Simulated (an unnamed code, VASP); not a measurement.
# Te2Pd (Merenskyite): VASP beside the unnamed code, part 2 of 2

Wanted: the spread between two codes on one cell, functional and k mesh.

VASP 6.6.1 and the unnamed code.

So far: Starting point; the unnamed code: zone-centre phonons, PBE.

The database entry behind the starting cell has ideal inner coordinates that were not refined, so it need not match the best structure at ambient conditions.

**3. VASP: zone-centre phonons, PBE**

Level of this step: PBE; plane waves and PAW (Te, Pd) (VASP).

The same cell, functional, mesh and smearing now go to VASP, with its own data sets and cutoff.

Lines of VASP's logs that name or quote its potential files are left out.

Input file INCAR:

```
SYSTEM = Te2Pd
PREC = Accurate
ENCUT = 450
EDIFF = 1E-08
NELM = 100
ISMEAR = 1
SIGMA = 0.15
LREAL = .FALSE.
ALGO = Normal
GGA = PE
NBANDS = 17
LORBIT = 11
LWAVE = .FALSE.
LCHARG = .FALSE.
KPAR = 2
IBRION = 8
ISIF = 2
```

Input file POSCAR:

```
Te2Pd
1.0
    4.0970306049      0.0000000000      0.0000000000
   -2.0485153025      3.5481325840      0.0000000000
    0.0000000000      0.0000000000      5.2219476182
Te Pd
2 1
Direct
    0.6666666667      0.3333333333      0.7378535480
    0.3333333333      0.6666666667      0.2621464520
    0.0000000000      0.0000000000      0.0000000000
```

Input file KPOINTS:

```
Automatic mesh
0
Gamma
10 10 8
0 0 0
```

The projector-augmented-wave data sets are Te and Pd (PBE family, release 64).

The run is started by

```bash
> mpirun -np 2 vasp_std
```

Numbers of over 12 decimals in the logs are rounded to 6 here.

The log of the run:

```text
[banner, memory and clock lines left out]
running    2 mpi-ranks, on    1 nodes
 distrk:  each k-point on    1 cores,    2 groups
 distr:  one band on    1 cores,    1 groups

 POSCAR found type information on POSCAR TePd
 POSCAR found :  2 types and       3 ions
 LDA part: xc-table for (Slater+PW92), standard interpolation
 POSCAR, INCAR and KPOINTS ok, starting setup
 FFT: planning ... GRIDC
 FFT: planning ... GRID_SOFT
 FFT: planning ... GRID
 WAVECAR not read
 entering main loop
       N       E                     dE             d eps       ncg     rms          rms(c)
DAV:   1     0.960886571106E+02    0.96089E+02   -0.83309E+03  3204   0.967E+02
DAV:   2    -0.876783406891E+01   -0.10486E+03   -0.10200E+03  3954   0.194E+02
DAV:   3    -0.126504892041E+02   -0.38827E+01   -0.38547E+01  3856   0.389E+01
DAV:   4    -0.127065282043E+02   -0.56039E-01   -0.56026E-01  4454   0.485E+00
DAV:   5    -0.127074659192E+02   -0.93771E-03   -0.93770E-03  4050   0.525E-01    0.106E+01
DAV:   6    -0.125911881048E+02    0.11628E+00   -0.11801E+00  3377   0.108E+01    0.668E+00
DAV:   7    -0.125338333319E+02    0.57355E-01   -0.52835E-01  3307   0.829E+00    0.335E+00
DAV:   8    -0.124978287533E+02    0.36005E-01   -0.13660E-01  3398   0.379E+00    0.723E-01
DAV:   9    -0.124978531659E+02   -0.24413E-04   -0.57514E-03  3893   0.530E-01    0.407E-01
DAV:  10    -0.124977304291E+02    0.12274E-03   -0.17831E-03  3540   0.287E-01    0.792E-02
DAV:  11    -0.124976990926E+02    0.31336E-04   -0.20937E-04  3383   0.931E-02    0.278E-02
DAV:  12    -0.124977024232E+02   -0.33306E-05   -0.13261E-05  4184   0.244E-02    0.166E-02
DAV:  13    -0.124977038054E+02   -0.13822E-05   -0.49489E-06  3410   0.153E-02    0.965E-03
DAV:  14    -0.124977034830E+02    0.32240E-06   -0.45561E-07  4034   0.526E-03    0.336E-03
DAV:  15    -0.124977034723E+02    0.10773E-07   -0.10948E-07  3438   0.213E-03    0.188E-03
DAV:  16    -0.124977035418E+02   -0.69550E-07   -0.18170E-08  2956   0.130E-03    0.403E-04
DAV:  17    -0.124977035613E+02   -0.19475E-07   -0.47992E-09  1729   0.516E-04    0.146E-04
DAV:  18    -0.124977035608E+02    0.52751E-09   -0.48449E-10  1699   0.195E-04
   1 F= -.12497704E+02 E0= -.12497496E+02  d E =-.623646E-03
 Linear response reoptimize wavefunctions to high precision
DAV:   1    -0.124977035609E+02   -0.19145E-09   -0.56345E-11  1818   0.600E-05
DAV:   2    -0.124977035609E+02    0.32742E-10   -0.10655E-11  1695   0.238E-05
 Linear response DOF=           4
 Linear response progress:
  Degree of freedom:   1/  4
       N       E                     dE             d eps       ncg     rms          rms(c)
RMM:   1    -0.439785156535E-01   -0.43979E-01    0.35061E-02 33581   0.103E+00
RMM:   2    -0.433561272491E-01    0.62239E-03   -0.13802E-03 21404   0.218E-01    0.761E-02
RMM:   3    -0.432898059946E-01    0.66321E-04   -0.51473E-05 22586   0.462E-02    0.504E-02
RMM:   4    -0.432396214769E-01    0.50185E-04   -0.18119E-05 23427   0.266E-02    0.723E-03
RMM:   5    -0.432433399722E-01   -0.37185E-05   -0.50913E-07 23843   0.496E-03    0.405E-03
RMM:   6    -0.432469430303E-01   -0.36031E-05   -0.16753E-07 23842   0.221E-03    0.871E-04
RMM:   7    -0.432466735442E-01    0.26949E-06   -0.87989E-08 24408   0.420E-04    0.358E-04
RMM:   8    -0.432464339940E-01    0.23955E-06    0.27334E-08 24066   0.215E-04    0.351E-05
RMM:   9    -0.432463887876E-01    0.45206E-07   -0.32771E-08 24751   0.580E-05    0.188E-05
RMM:  10    -0.432463787510E-01    0.10037E-07   -0.18494E-08 24446   0.333E-05    0.594E-06
RMM:  11    -0.432463833290E-01   -0.45780E-08   -0.12716E-08 24737   0.192E-05    0.198E-06
 first order change of Fermi-energy  -0.10467E-04
 force on displaced ion       1 direction 1 :  -3.010  -0.000   0.000
 Linear response progress:
  Degree of freedom:   2/  4
       N       E                     dE             d eps       ncg     rms          rms(c)
RMM:   1    -0.545854842513E-01   -0.54585E-01    0.37275E-02  7568   0.102E+00
RMM:   2    -0.530740686630E-01    0.15114E-02   -0.14627E-03  4978   0.225E-01    0.111E-01
RMM:   3    -0.530035726797E-01    0.70496E-04   -0.21539E-04  5293   0.951E-02    0.804E-02
RMM:   4    -0.529207723453E-01    0.82800E-04   -0.70764E-05  5290   0.540E-02    0.533E-02
RMM:   5    -0.528526453481E-01    0.68127E-04   -0.17089E-05  5334   0.273E-02    0.908E-03
RMM:   6    -0.528536581521E-01   -0.10128E-05   -0.36863E-07  5527   0.370E-03    0.611E-03
RMM:   7    -0.528540627742E-01   -0.40462E-06   -0.54077E-08  5417   0.267E-03    0.790E-04
RMM:   8    -0.528528840196E-01    0.11788E-05    0.37373E-08  5596   0.848E-04    0.585E-04
RMM:   9    -0.528522798264E-01    0.60419E-06    0.13680E-08  5550   0.252E-04    0.140E-04
RMM:  10    -0.528523601083E-01   -0.80282E-07   -0.38000E-08  5763   0.589E-05    0.420E-05
RMM:  11    -0.528523252633E-01    0.34845E-07   -0.85439E-09  5428   0.566E-05    0.202E-05
RMM:  12    -0.528523285797E-01   -0.33164E-08   -0.12329E-08  5995   0.187E-05    0.113E-05
 first order change of Fermi-energy   0.51110E+00
 force on displaced ion       1 direction 3 :  -0.000   0.000  -5.330
 Linear response progress:
  Degree of freedom:   3/  4
       N       E                     dE             d eps       ncg     rms          rms(c)
RMM:   1    -0.260960706985E+00   -0.26096E+00   -0.26788E-01 12824   0.338E+00
RMM:   2    -0.257251206551E+00    0.37095E-02   -0.60434E-03 11590   0.492E-01    0.146E-01
RMM:   3    -0.257518626597E+00   -0.26742E-03   -0.13606E-04 12427   0.858E-02    0.905E-02
RMM:   4    -0.258152443945E+00   -0.63382E-03   -0.23481E-04 12703   0.919E-02    0.136E-02
RMM:   5    -0.258085733912E+00    0.66710E-04   -0.58413E-06 13099   0.166E-02    0.781E-03
RMM:   6    -0.258055777369E+00    0.29957E-04   -0.40743E-06 12825   0.112E-02    0.139E-03
RMM:   7    -0.258053721053E+00    0.20563E-05   -0.39661E-07 13230   0.334E-03    0.123E-03
RMM:   8    -0.258045800477E+00    0.79206E-05   -0.19407E-07 13462   0.763E-04    0.725E-04
RMM:   9    -0.258037535011E+00    0.82655E-05   -0.60195E-08 13023   0.121E-03    0.121E-04
RMM:  10    -0.258037915810E+00   -0.38080E-06   -0.87284E-08 13497   0.265E-04    0.498E-05
RMM:  11    -0.258038067191E+00   -0.15138E-06    0.16164E-08 13489   0.866E-05    0.139E-05
RMM:  12    -0.258038215916E+00   -0.14872E-06    0.36961E-09 14413   0.459E-05    0.148E-06
RMM:  13    -0.258038203147E+00    0.12769E-07    0.13865E-09 13777   0.262E-05    0.174E-06
RMM:  14    -0.258038201228E+00    0.19184E-08    0.41640E-09 12167   0.229E-05    0.530E-07
 first order change of Fermi-energy  -0.46015E-04
 force on displaced ion       3 direction 1 :  -8.383   0.000   0.000
 Linear response progress:
  Degree of freedom:   4/  4
       N       E                     dE             d eps       ncg     rms          rms(c)
RMM:   1    -0.268220903002E+00   -0.26822E+00   -0.27040E-01  5431   0.338E+00
RMM:   2    -0.264548269981E+00    0.36726E-02   -0.60263E-03  4808   0.511E-01    0.153E-01
RMM:   3    -0.264710775405E+00   -0.16251E-03   -0.18122E-04  5136   0.974E-02    0.927E-02
RMM:   4    -0.265185889518E+00   -0.47511E-03   -0.31851E-04  5207   0.101E-01    0.160E-02
RMM:   5    -0.265109176033E+00    0.76713E-04   -0.19095E-05  5301   0.267E-02    0.834E-03
RMM:   6    -0.265121704231E+00   -0.12528E-04   -0.60637E-07  5388   0.613E-03    0.199E-03
RMM:   7    -0.265107452173E+00    0.14252E-04   -0.58048E-08  5504   0.164E-03    0.105E-03
RMM:   8    -0.265098353362E+00    0.90988E-05   -0.37874E-08  5451   0.993E-04    0.409E-04
RMM:   9    -0.265094230732E+00    0.41226E-05   -0.60932E-09  5503   0.431E-04    0.874E-05
RMM:  10    -0.265093573690E+00    0.65704E-06   -0.11704E-08  5458   0.199E-04    0.506E-05
RMM:  11    -0.265093735944E+00   -0.16225E-06   -0.10298E-08  5441   0.109E-04    0.994E-06
RMM:  12    -0.265093760924E+00   -0.24979E-07   -0.14769E-09  5687   0.437E-05    0.301E-06
RMM:  13    -0.265093768249E+00   -0.73255E-08   -0.37821E-09  5789   0.267E-05    0.246E-06
 first order change of Fermi-energy  -0.19158E-03
 force on displaced ion       3 direction 3 :  -0.000   0.000  -7.545
 Linear response finished
```

Parts of OUTCAR (step 3):

```text
ion  position               nearest neighbor table
   1  0.667  0.333  0.738-   3 2.73   3 2.73   3 2.73   2 3.43   2 3.43   2 3.43   2 3.62   2 3.62
                             2 3.62
   2  0.333  0.667  0.262-   3 2.73   3 2.73   3 2.73   1 3.43   1 3.43   1 3.43   1 3.62   1 3.62
                             1 3.62
   3  0.000  0.000  0.000-   1 2.73   2 2.73   1 2.73   2 2.73   1 2.73   2 2.73

  LATTYP: Found a hexagonal cell.
 ALAT       =     4.0970306049
 C/A-ratio  =     1.2745688577

 Subroutine GETGRP returns: Found 12 space group operations
 (whereof 12 operations were pure point group operations)

The static configuration has the point symmetry D_3d.

 Found     94 irreducible k-points:

   k-points           NKPTS =     94   k-points in BZ     NKDIM =     94   number of bands    NBANDS=     17

   dimension x,y,z NGX =    28 NGY =   28 NGZ =   36
   dimension x,y,z NGXF=    56 NGYF=   56 NGZF=   72

   ENCUT  =  450.0 eV  33.07 Ry    5.75 a.u.   7.09  7.09  9.03*2*pi/ulx,y,z

   NELECT =      22.0000    total number of electrons

 k-points in reciprocal lattice and weights: Automatic mesh
   0.00000000  0.00000000  0.00000000       0.001
   0.10000000  0.00000000  0.00000000       0.007
   0.20000000  0.00000000  0.00000000       0.007
   0.30000000  0.00000000  0.00000000       0.007
   0.40000000  0.00000000  0.00000000       0.007
   0.50000000  0.00000000  0.00000000       0.004
   0.10000000  0.10000000  0.00000000       0.007
   0.20000000  0.10000000  0.00000000       0.015
   0.30000000  0.10000000  0.00000000       0.015
[...]
0.40000000  0.20000000  0.50000000       0.007
   0.30000000  0.30000000  0.50000000       0.007

 average (electrostatic) potential at core
       1 -87.2817       2 -87.2817       3 -73.5430

  Total        0.0039225      0.0039225     -0.0009218     -0.0000000     -0.0000000     -0.0000000
  in kB        0.0827885      0.0827885     -0.0194554     -0.0000000     -0.0000000     -0.0000000
  external PRESSURE =       0.0487072 kB  Pullay stress =       0.0000000 kB

  energy-cutoff  :      450.00
  volume of cell :       75.91
      direct lattice vectors                 reciprocal lattice vectors
     4.097030605  0.000000000  0.000000000     0.244079212  0.140919199  0.000000000
    -2.048515302  3.548132584  0.000000000     0.000000000  0.281838397  0.000000000
     0.000000000  0.000000000  5.221947618     0.000000000  0.000000000  0.191499431

 POSITION                                       TOTAL-FORCE (eV/Angst)
 -----------------------------------------------------------------------------------
      2.04852      1.18271      3.85303         0.000000      0.000000      0.001858
     -0.00000      2.36542      1.36892        -0.000000     -0.000000     -0.001858
      0.00000      0.00000      0.00000        -0.000000      0.000000      0.000000
 -----------------------------------------------------------------------------------
    total drift:                               -0.000000     -0.000000     -0.000000

 Eigenvectors and eigenvalues of the dynamical matrix
 ----------------------------------------------------

   1 f  =    5.222433 THz    32.813516 2PiTHz  174.201625 cm-1    21.598239 meV
             X         Y         Z           dx          dy          dz
      2.048515  1.182711  3.853033     0.111957   -0.366786    0.000000
     -0.000000  2.365422  1.368915     0.111957   -0.366786   -0.000000
      0.000000  0.000000  0.000000    -0.245277    0.803559   -0.000000

   2 f  =    5.222433 THz    32.813516 2PiTHz  174.201625 cm-1    21.598239 meV
             X         Y         Z           dx          dy          dz
      2.048515  1.182711  3.853033     0.366786    0.111957    0.000000
     -0.000000  2.365422  1.368915     0.366786    0.111957   -0.000000
      0.000000  0.000000  0.000000    -0.803559   -0.245277    0.000000

   3 f  =    4.952764 THz    31.119134 2PiTHz  165.206424 cm-1    20.482977 meV
             X         Y         Z           dx          dy          dz
      2.048515  1.182711  3.853033    -0.000000   -0.000000   -0.383173
     -0.000000  2.365422  1.368915    -0.000000   -0.000000   -0.383173
      0.000000  0.000000  0.000000     0.000000    0.000000    0.840450

   4 f  =    3.635411 THz    22.841960 2PiTHz  121.264251 cm-1    15.034844 meV
             X         Y         Z           dx          dy          dz
      2.048515  1.182711  3.853033    -0.000000   -0.000000    0.707107
     -0.000000  2.365422  1.368915     0.000000   -0.000000   -0.707107
      0.000000  0.000000  0.000000     0.000000   -0.000000    0.000000

   5 f  =    1.872685 THz    11.766428 2PiTHz   62.466053 cm-1     7.744800 meV
             X         Y         Z           dx          dy          dz
      2.048515  1.182711  3.853033    -0.206425    0.676305   -0.000000
     -0.000000  2.365422  1.368915     0.206425   -0.676305    0.000000
      0.000000  0.000000  0.000000    -0.000000    0.000000   -0.000000

   6 f  =    1.872685 THz    11.766428 2PiTHz   62.466053 cm-1     7.744800 meV
             X         Y         Z           dx          dy          dz
      2.048515  1.182711  3.853033     0.676305    0.206425    0.000000
     -0.000000  2.365422  1.368915    -0.676305   -0.206425   -0.000000
      0.000000  0.000000  0.000000     0.000000    0.000000   -0.000000

   7 f/i=    0.000883 THz     0.005549 2PiTHz    0.029461 cm-1     0.003653 meV
             X         Y         Z           dx          dy          dz
      2.048515  1.182711  3.853033    -0.593806   -0.018099    0.000000
     -0.000000  2.365422  1.368915    -0.593806   -0.018099    0.000000
      0.000000  0.000000  0.000000    -0.542088   -0.016523    0.000000

   8 f/i=    0.000883 THz     0.005549 2PiTHz    0.029461 cm-1     0.003653 meV
             X         Y         Z           dx          dy          dz
      2.048515  1.182711  3.853033    -0.018099    0.593806   -0.000000
     -0.000000  2.365422  1.368915    -0.018099    0.593806   -0.000000
      0.000000  0.000000  0.000000    -0.016523    0.542088   -0.000000

   9 f/i=    0.003495 THz     0.021961 2PiTHz    0.116589 cm-1     0.014455 meV
             X         Y         Z           dx          dy          dz
      2.048515  1.182711  3.853033     0.000000    0.000000    0.594288
     -0.000000  2.365422  1.368915     0.000000    0.000000    0.594288
      0.000000  0.000000  0.000000     0.000000    0.000000    0.541889

 ELASTIC MODULI CONTR FROM IONIC RELAXATION (kBar)
 Direction    XX          YY          ZZ          XY          YZ          ZX
 --------------------------------------------------------------------------------
 XX        -456.3036    -48.2768   -262.5040      0.0000    326.8069     -0.0000
 YY         -48.2768   -456.3036   -262.5040      0.0000   -326.8069      0.0000
 ZZ        -262.5040   -262.5040   -273.1313      0.0000      0.0000      0.0000
 XY           0.0000      0.0000      0.0000   -204.0134      0.0000    245.8808
 YZ         326.8069   -326.8069      0.0000      0.0000   -523.5085      0.0000
 ZX          -0.0000      0.0000      0.0000    245.8808      0.0000   -296.3403
 --------------------------------------------------------------------------------
```

Energies printed during the response cycles are not total energies of the cell.

**4. Differences**

Known differences besides the PAW data sets themselves: the data sets hold 50 valence electrons in the unnamed code (default PAW (the set named soft_2) files) and 22 in VASP; the cutoff is 420 eV in the unnamed code and 450 eV in VASP; VASP leaves aspherical gradient terms in its spheres out (LASPH is not set), the unnamed code keeps them. Total energies have different zeros and are not compared.

The two programs side by side:

| quantity | unnamed code | VASP | difference |
| --- | --- | --- | --- |
| mode 4 to 5 (cm⁻¹) | 63.8 | 62.5 | +2.18 % |
| mode 6 (cm⁻¹) | 121.6 | 121.3 | +0.25 % |
| mode 7 (cm⁻¹) | 165.6 | 165.2 | +0.23 % |
| mode 8 to 9 (cm⁻¹) | 174.8 | 174.2 | +0.35 % |

**5. Results**

| Quantity | Value |
| --- | --- |
| difference in mode 4 to 5 (zone-centre phonons, PBE) | 2.2 % |

What this shows: The difference in mode 4 to 5 is 2.2 % (zone-centre phonons, PBE), within the 3 % picked in this series as the mark of a large difference. Differences of this kind measure data sets and numerical settings, not the functional's error against experiment.

[Lines on the potential files, build, host, timing and source positions are cut from VASP's logs without a mark.]

[Logs are printed without paths, hosts, clocks, repeated set-up lines and the standing remarks that a program may print on its own settings, such as how far it seeks lower states.]

[Hosts, paths, dates, database ids (printed as entryN), source tags and the programs' standing remarks are cut or masked in the printed files.]
